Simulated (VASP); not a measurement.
# Li3Ta2O (P6/mmm) in VASP: single point with PBE

Aim: the single point of Li3Ta2O with PBE.

Everything below comes from runs of VASP 6.6.1. Logs are shortened: lines on timing, memory, paths and dates and some standing lists are left out, and cuts for length are marked.

### 1 The cell of the first run

The structure is hexagonal, space group P6/mmm (No. 191). The conventional cell has a = 5.424 Å, b = 5.424 Å, c = 3.041 Å, α = 90.00°, β = 90.00°, γ = 120.00°. Li (site symmetry mmm) has 4 Ta at 2.18 Å as nearest neighbours. Ta (site symmetry -6m2) has 6 Li at 2.18 Å as nearest neighbours. O (site symmetry 6/mmm) is surrounded by 2 O at 3.04 Å and 12 Li at 3.11 Å and 6 Ta at 3.13 Å.

The cell was built by a generator and needn't be a form met in nature.

### 2 Single point, PBE (species swapped into the ScB2Ir3 type (P6/mmm, No. 191))

Input file INCAR:

```
SYSTEM = Li3Ta2O
PREC     = Accurate       ! precision mode
ENCUT    = 520            ! plane-wave cutoff, eV
EDIFF    = 1E-6           ! SCF threshold, eV
ISMEAR   = 0              ! smearing method
SIGMA    = 0.1            ! smearing width, eV
LREAL    = .FALSE.        ! projectors in reciprocal space
LASPH    = .TRUE.         ! aspherical terms in the spheres
NELM     = 100            ! most SCF steps
ALGO     = Normal         ! electronic algorithm
ISIF     = 2              ! what is computed and relaxed
LWAVE    = .FALSE.        ! write WAVECAR
LCHARG   = .FALSE.        ! write CHGCAR
GGA      = PE             ! functional
NBANDS   = 28             ! bands
```

Input file KPOINTS:

```
regular mesh
0
G
  6 6 6
  0 0 0
```

Input file POSCAR:

```
Li3Ta2O
1.0
    5.4244962900      0.0000000000      0.0000000000
   -2.7122481500      4.6977515900      0.0000000000
    0.0000000000      0.0000000000      3.0411064500
Li Ta O
3 2 1
Direct
    0.0000000000      0.5000000000      0.0000000000
    0.5000000000      0.0000000000      0.0000000000
    0.5000000000      0.5000000000      0.0000000000
    0.3333333300      0.6666666700      0.5000000000
    0.6666666700      0.3333333300      0.5000000000
    0.0000000000      0.0000000000      0.5000000000
```

Potentials or basis: VASP PAW PBE potentials, release 64 (Li_sv, Ta_pv, O).

Command:

```console
> cat potpaw_PBE.64/Li_sv/POTCAR potpaw_PBE.64/Ta_pv/POTCAR potpaw_PBE.64/O/POTCAR > POTCAR
> mpirun -np 1 vasp_std > vasp.out
```

OUTCAR:

```text
SYSTEM = Li3Ta2O
   PREC = Accurate
   ENCUT = 520
   EDIFF = 1E-6
   ISMEAR = 0
   LREAL = .FALSE.
   LASPH = .TRUE.
   NELM = 100
   ISIF = 2
   GGA = PE

 ion  position               nearest neighbor table
   1  0.000  0.500  0.000-   4 2.18   5 2.18   4 2.18   5 2.18
   2  0.500  0.000  0.000-   4 2.18   5 2.18   4 2.18   5 2.18
   3  0.500  0.500  0.000-   4 2.18   5 2.18   4 2.18   5 2.18
   4  0.333  0.667  0.500-   1 2.18   1 2.18   2 2.18   2 2.18   3 2.18   3 2.18   5 3.13   5 3.13
                             5 3.13
   5  0.667  0.333  0.500-   1 2.18   1 2.18   2 2.18   2 2.18   3 2.18   3 2.18   4 3.13   4 3.13
                             4 3.13
   6  0.000  0.000  0.500-

  LATTYP: Found a hexagonal cell.
 ALAT       =     5.4244962900
 C/A-ratio  =     0.5606246714

  Lattice vectors:

 A1 = (   5.4244962900,   0.0000000000,   0.0000000000)
 A2 = (  -2.7122481500,   4.6977515900,   0.0000000000)
 A3 = (   0.0000000000,   0.0000000000,   3.0411064500)

Analysis of symmetry for initial positions (statically):
=====================================================================
 Subroutine PRICEL returns:
 Original cell was already a primitive cell.

 Routine SETGRP: Setting up the symmetry group for a
 hexagonal supercell.

 Subroutine GETGRP returns: Found 24 space group operations
 (whereof 24 operations were pure point group operations)
 out of a pool of 24 trial point group operations.

The static configuration has the point symmetry D_6h.

Analysis of symmetry for dynamics (positions and initial velocities):
=====================================================================
 Subroutine PRICEL returns:
 Original cell was already a primitive cell.

 Routine SETGRP: Setting up the symmetry group for a
 hexagonal supercell.

 Subroutine GETGRP returns: Found 24 space group operations
 (whereof 24 operations were pure point group operations)
 out of a pool of 24 trial point group operations.

The dynamic configuration has the point symmetry D_6h.

 Subroutine INISYM returns: Found 24 space group operations
 (whereof 24 operations are pure point group operations),
 and found     1 'primitive' translations

----------------------------------------------------------------------------------------

                                     Primitive cell

  volume of cell :      77.4963

  direct lattice vectors                    reciprocal lattice vectors
     5.424496290  0.000000000  0.000000000     0.184348914  0.106433895  0.000000000
    -2.712248150  4.697751590  0.000000000     0.000000000  0.212867790  0.000000000
     0.000000000  0.000000000  3.041106450     0.000000000  0.000000000  0.328827687

  length of vectors
     5.424496290  5.424496293  3.041106450     0.212867790  0.212867790  0.328827687

  position of ions in fractional coordinates (direct lattice)
     0.000000000  0.500000000  0.000000000
     0.500000000  0.000000000  0.000000000
     0.500000000  0.500000000  0.000000000
     0.333333330  0.666666670  0.500000000
     0.666666670  0.333333330  0.500000000
     0.000000000  0.000000000  0.500000000

  ion indices of the primitive-cell ions
   primitive index   ion index
                 1           1
                 2           2
                 3           3
                 4           4
                 5           5
                 6           6

----------------------------------------------------------------------------------------

 KPOINTS: regular mesh

Automatic generation of k-mesh.
 Grid dimensions read from file:
 generate k-points for:    6    6    6

 Generating k-lattice:

  Cartesian coordinates                     Fractional coordinates (reciprocal lattice)
     0.030724819  0.017738983  0.000000000     0.166666667  0.000000000  0.000000000
     0.000000000  0.035477965  0.000000000     0.000000000  0.166666667  0.000000000
     0.000000000  0.000000000  0.054804615     0.000000000  0.000000000  0.166666667

  Length of vectors
     0.035477965  0.035477965  0.054804615

  Shift w.r.t. Gamma in fractional coordinates (k-lattice)
     0.000000000  0.000000000  0.000000000

 Subroutine IBZKPT returns following result:
 ===========================================

 Found     28 irreducible k-points:

 Following reciprocal coordinates:
            Coordinates               Weight
  0.000000  0.000000  0.000000      1.000000
  0.166667  0.000000  0.000000      6.000000
  0.333333  0.000000  0.000000      6.000000
  0.500000  0.000000  0.000000      3.000000
  0.166667  0.166667  0.000000      6.000000
  0.333333  0.166667  0.000000     12.000000
[... 16 lines left out ...]
  0.166667  0.000000  0.500000      6.000000
  0.333333  0.000000  0.500000      6.000000
 [... further k-points ...]
   k-points           NKPTS =     28   k-points in BZ     NKDIM =     28   number of bands    NBANDS=     28
   number of dos      NEDOS =    301   number of ions     NIONS =      6
   total plane-waves  NPLWV =  38400
   dimension x,y,z NGX =    40 NGY =   40 NGZ =   24
   dimension x,y,z NGXF=    80 NGYF=   80 NGZF=   48
   ions per type =               3   2   1
   NGX,Y,Z   is equivalent  to a cutoff of  12.26, 12.26, 13.12 a.u.
   NGXF,Y,Z  is equivalent  to a cutoff of  24.52, 24.52, 26.24 a.u.
 SYSTEM =  Li3Ta2O
   PREC   = accura    normal or accurate (medium, high low for compatibility)
   ISTART =      0    job   : 0-new  1-cont  2-samecut
   ICHARG =      2    charge: 1-file 2-atom 10-const
   ISPIN  =      1    spin polarized calculation?
   LNONCOLLINEAR =      F non collinear calculations
   LSORBIT =      F    spin-orbit coupling
   LASPH  =      T    aspherical Exc in radial PAW
   ENCUT  =  520.0 eV  38.22 Ry    6.18 a.u.  10.09 10.09  5.65*2*pi/ulx,y,z
   NELM   =    100;   NELMIN=  2; NELMDL= -5     # of ELM steps
   EDIFF  = 0.1E-05   stopping-criterion for ELM
   LREAL  =      F    real-space projection
   EDIFFG = 0.1E-04   stopping-criterion for IOM
   NSW    =      0    number of steps for IOM
   IBRION =     -1    ionic relax: 0-MD 1-quasi-New 2-CG
   NFREE  =      0    steps in history (QN), initial steepest desc. (CG)
   ISIF   =      2    stress and relaxation
   ISYM   =      2    0-nonsym 1-usesym 2-fastsym
   POTIM  = 0.5000    time-step for ionic-motion
   TEBEG  =    0.0;   TEEND  =   0.0 temperature during run
   PSTRESS=    0.0 pullay stress
   NELECT =      37.0000    total number of electrons
   NUPDOWN=      -1.0000    fix difference up-down
   EMIN   =  10.00;   EMAX   =-10.00  energy-range for DOS
   EFERMI =   0.00;   METHOD = LEGACY
   ISMEAR =     0;   SIGMA  =   0.10  broadening in eV -4-tet -1-fermi 0-gaus
   EFERMI_NEDOS =   21; number of points for ismear=-14 and -15
   IALGO  =     38    algorithm
   IMIX   =      4    mixing-type and parameters
     AMIX     =   0.40;   BMIX     =  1.00
     AMIX_MAG =   1.60;   BMIX_MAG =  1.00
  volume/ion in A,a.u.               =      12.92        87.16
  Fermi-wavevector in a.u.,A,eV,Ry     =   1.279524  2.417949 22.275203  1.637181
  Thomas-Fermi vector in A             =   2.412004
   LORBIT       =      0    0 simple, 1 ext, 2 COOP (PROOUT), +10 PAW based schemes
   GGA     = PE    functional components
   LHFCALC =     F    Hartree Fock is set to
   AEXX    =    0.0000 exact exchange contribution
   IVDW    =     0    specifies the selected vdW correction
   LEPSILON=     F    determine dielectric tensor
   LRPA    =     F    only Hartree local field effects (RPA)
 non-spin polarized calculation
 Gauss-broadening in eV      SIGMA  =   0.10
  energy-cutoff  :      520.00
  volume of cell :       77.50
 maximum number of plane-waves:      2112
   NGX = 21   NGY = 21   NGZ = 11

 number of electron      37.0000019 magnetization

 Free energy of the ion-electron system (eV)
  ---------------------------------------------------
  ext. energy  EPLUGINS =         0.00000000
  ---------------------------------------------------
  free energy    TOTEN  =       -19.85244205 eV

  energy without entropy =      -19.80556422  energy(sigma->0) =      -19.82900313

 E-fermi :   3.1269     XC(G=0): -10.6135

 val. band max:        3.1107333424   @ k =   0.3333   0.0000   0.3333
 cond. band min:       3.1289769428   @ k =   0.1667   0.0000   0.3333
 fundamental gap:      0.0182436004
 Fermi energy:         3.1268588752

 k-point     1 :       0.0000    0.0000    0.0000
  band No.  band energies     occupation
      1     -42.7771      2.00000
      2     -42.7691      2.00000
      3     -42.7691      2.00000
      4     -30.7466      2.00000
      5     -30.7466      2.00000
      6     -30.6500      2.00000
[... 20 lines left out ...]
     27       8.5435      0.00000
     28       9.6113      0.00000

 k-point     2 :       0.1667    0.0000    0.0000
  band No.  band energies     occupation
      1     -42.7766      2.00000
      2     -42.7696      2.00000
      3     -42.7692      2.00000
      4     -30.7514      2.00000
      5     -30.7394      2.00000
      6     -30.6467      2.00000
[... 20 lines left out ...]
     27       9.1755      0.00000
     28       9.8432      0.00000

 k-point     3 :       0.3333    0.0000    0.0000
  band No.  band energies     occupation
      1     -42.7752      2.00000
      2     -42.7708      2.00000
      3     -42.7693      2.00000
      4     -30.7602      2.00000
      5     -30.7224      2.00000
      6     -30.6381      2.00000
[... 20 lines left out ...]
     27       9.1555      0.00000
     28      10.1585      0.00000

 k-point     4 :       0.5000    0.0000    0.0000
  band No.  band energies     occupation
      1     -42.7742      2.00000
      2     -42.7717      2.00000
      3     -42.7693      2.00000
      4     -30.7643      2.00000
      5     -30.7114      2.00000
      6     -30.6312      2.00000
[... 578 lines left out ...]
     27      10.3425      0.00000
     28      10.3426      0.00000

 k-point    23 :       0.1667    0.0000    0.5000
  band No.  band energies     occupation
      1     -42.8221      2.00000
      2     -42.7434      2.00000
      3     -42.7381      2.00000
      4     -31.1017      2.00000
      5     -31.0047      2.00000
      6     -30.7851      2.00000
[... 20 lines left out ...]
     27       9.8241      0.00000
     28       9.9925      0.00000

 k-point    24 :       0.3333    0.0000    0.5000
  band No.  band energies     occupation
      1     -42.8086      2.00000
      2     -42.7571      2.00000
      3     -42.7381      2.00000
      4     -31.0848      2.00000
      5     -31.0213      2.00000
      6     -30.7932      2.00000
[... 20 lines left out ...]
     27       9.3900      0.00000
     28       9.3966      0.00000

 [... further k-points ...]
[... 5 lines left out ...]
  --------------------------------------------------------------------------------------
  -------------------------------------------------------------------------------------
  Total        9.1474260      9.1474260     25.3523159     -0.0000000      0.0000000     -0.0000000
  in kB      189.1160559    189.1160560    524.1397929     -0.0000002      0.0000000     -0.0000000
  external PRESSURE =     300.7906349 kB  Pullay stress =       0.0000000 kB

 VOLUME and BASIS-vectors are now :
 -----------------------------------------------------------------------------
  energy-cutoff  :      520.00
  volume of cell :       77.50
      direct lattice vectors                 reciprocal lattice vectors
     5.424496290  0.000000000  0.000000000     0.184348914  0.106433895  0.000000000
    -2.712248150  4.697751590  0.000000000     0.000000000  0.212867790  0.000000000
     0.000000000  0.000000000  3.041106450     0.000000000  0.000000000  0.328827687

 POSITION                                       TOTAL-FORCE (eV/Angst)
 -----------------------------------------------------------------------------------
     -1.35612      2.34888      0.00000        -0.000000      0.000000      0.000000
      2.71225      0.00000      0.00000        -0.000000      0.000000      0.000000
      1.35612      2.34888      0.00000        -0.000000      0.000000      0.000000
     -0.00000      3.13183      1.52055         0.000000      0.000000      0.000000
      2.71225      1.56592      1.52055        -0.000000      0.000000      0.000000
      0.00000      0.00000      1.52055        -0.000000      0.000000      0.000000
 -----------------------------------------------------------------------------------
    total drift:                                0.000000     -0.000000     -0.000000

  FREE ENERGIE OF THE ION-ELECTRON SYSTEM (eV)
  ---------------------------------------------------
  free  energy   TOTEN  =       -19.8524420503 eV

  energy  without entropy=      -19.8055642164  energy(sigma->0) =      -19.82900313
```

It took 2.1 min on 1 thread of AMD EPYC 7R13, shared host; peak memory 0.19 GiB.

What came out:

* Free energy: -19.8524 eV
* Band gap on the k mesh: none (metal or under the smearing width)

Caveat: the cutoff is under 1.25 times the usual one of these potentials, so pressure, stress and relaxed cells hold a basis-set (Pulay) error; the pressure on the cell as given is tens of GPa; an odd number of electrons without spin polarisation forces a metal; a magnetic or distorted state may lie lower. Spin-orbit coupling is left out, which matters for the levels of Ta.
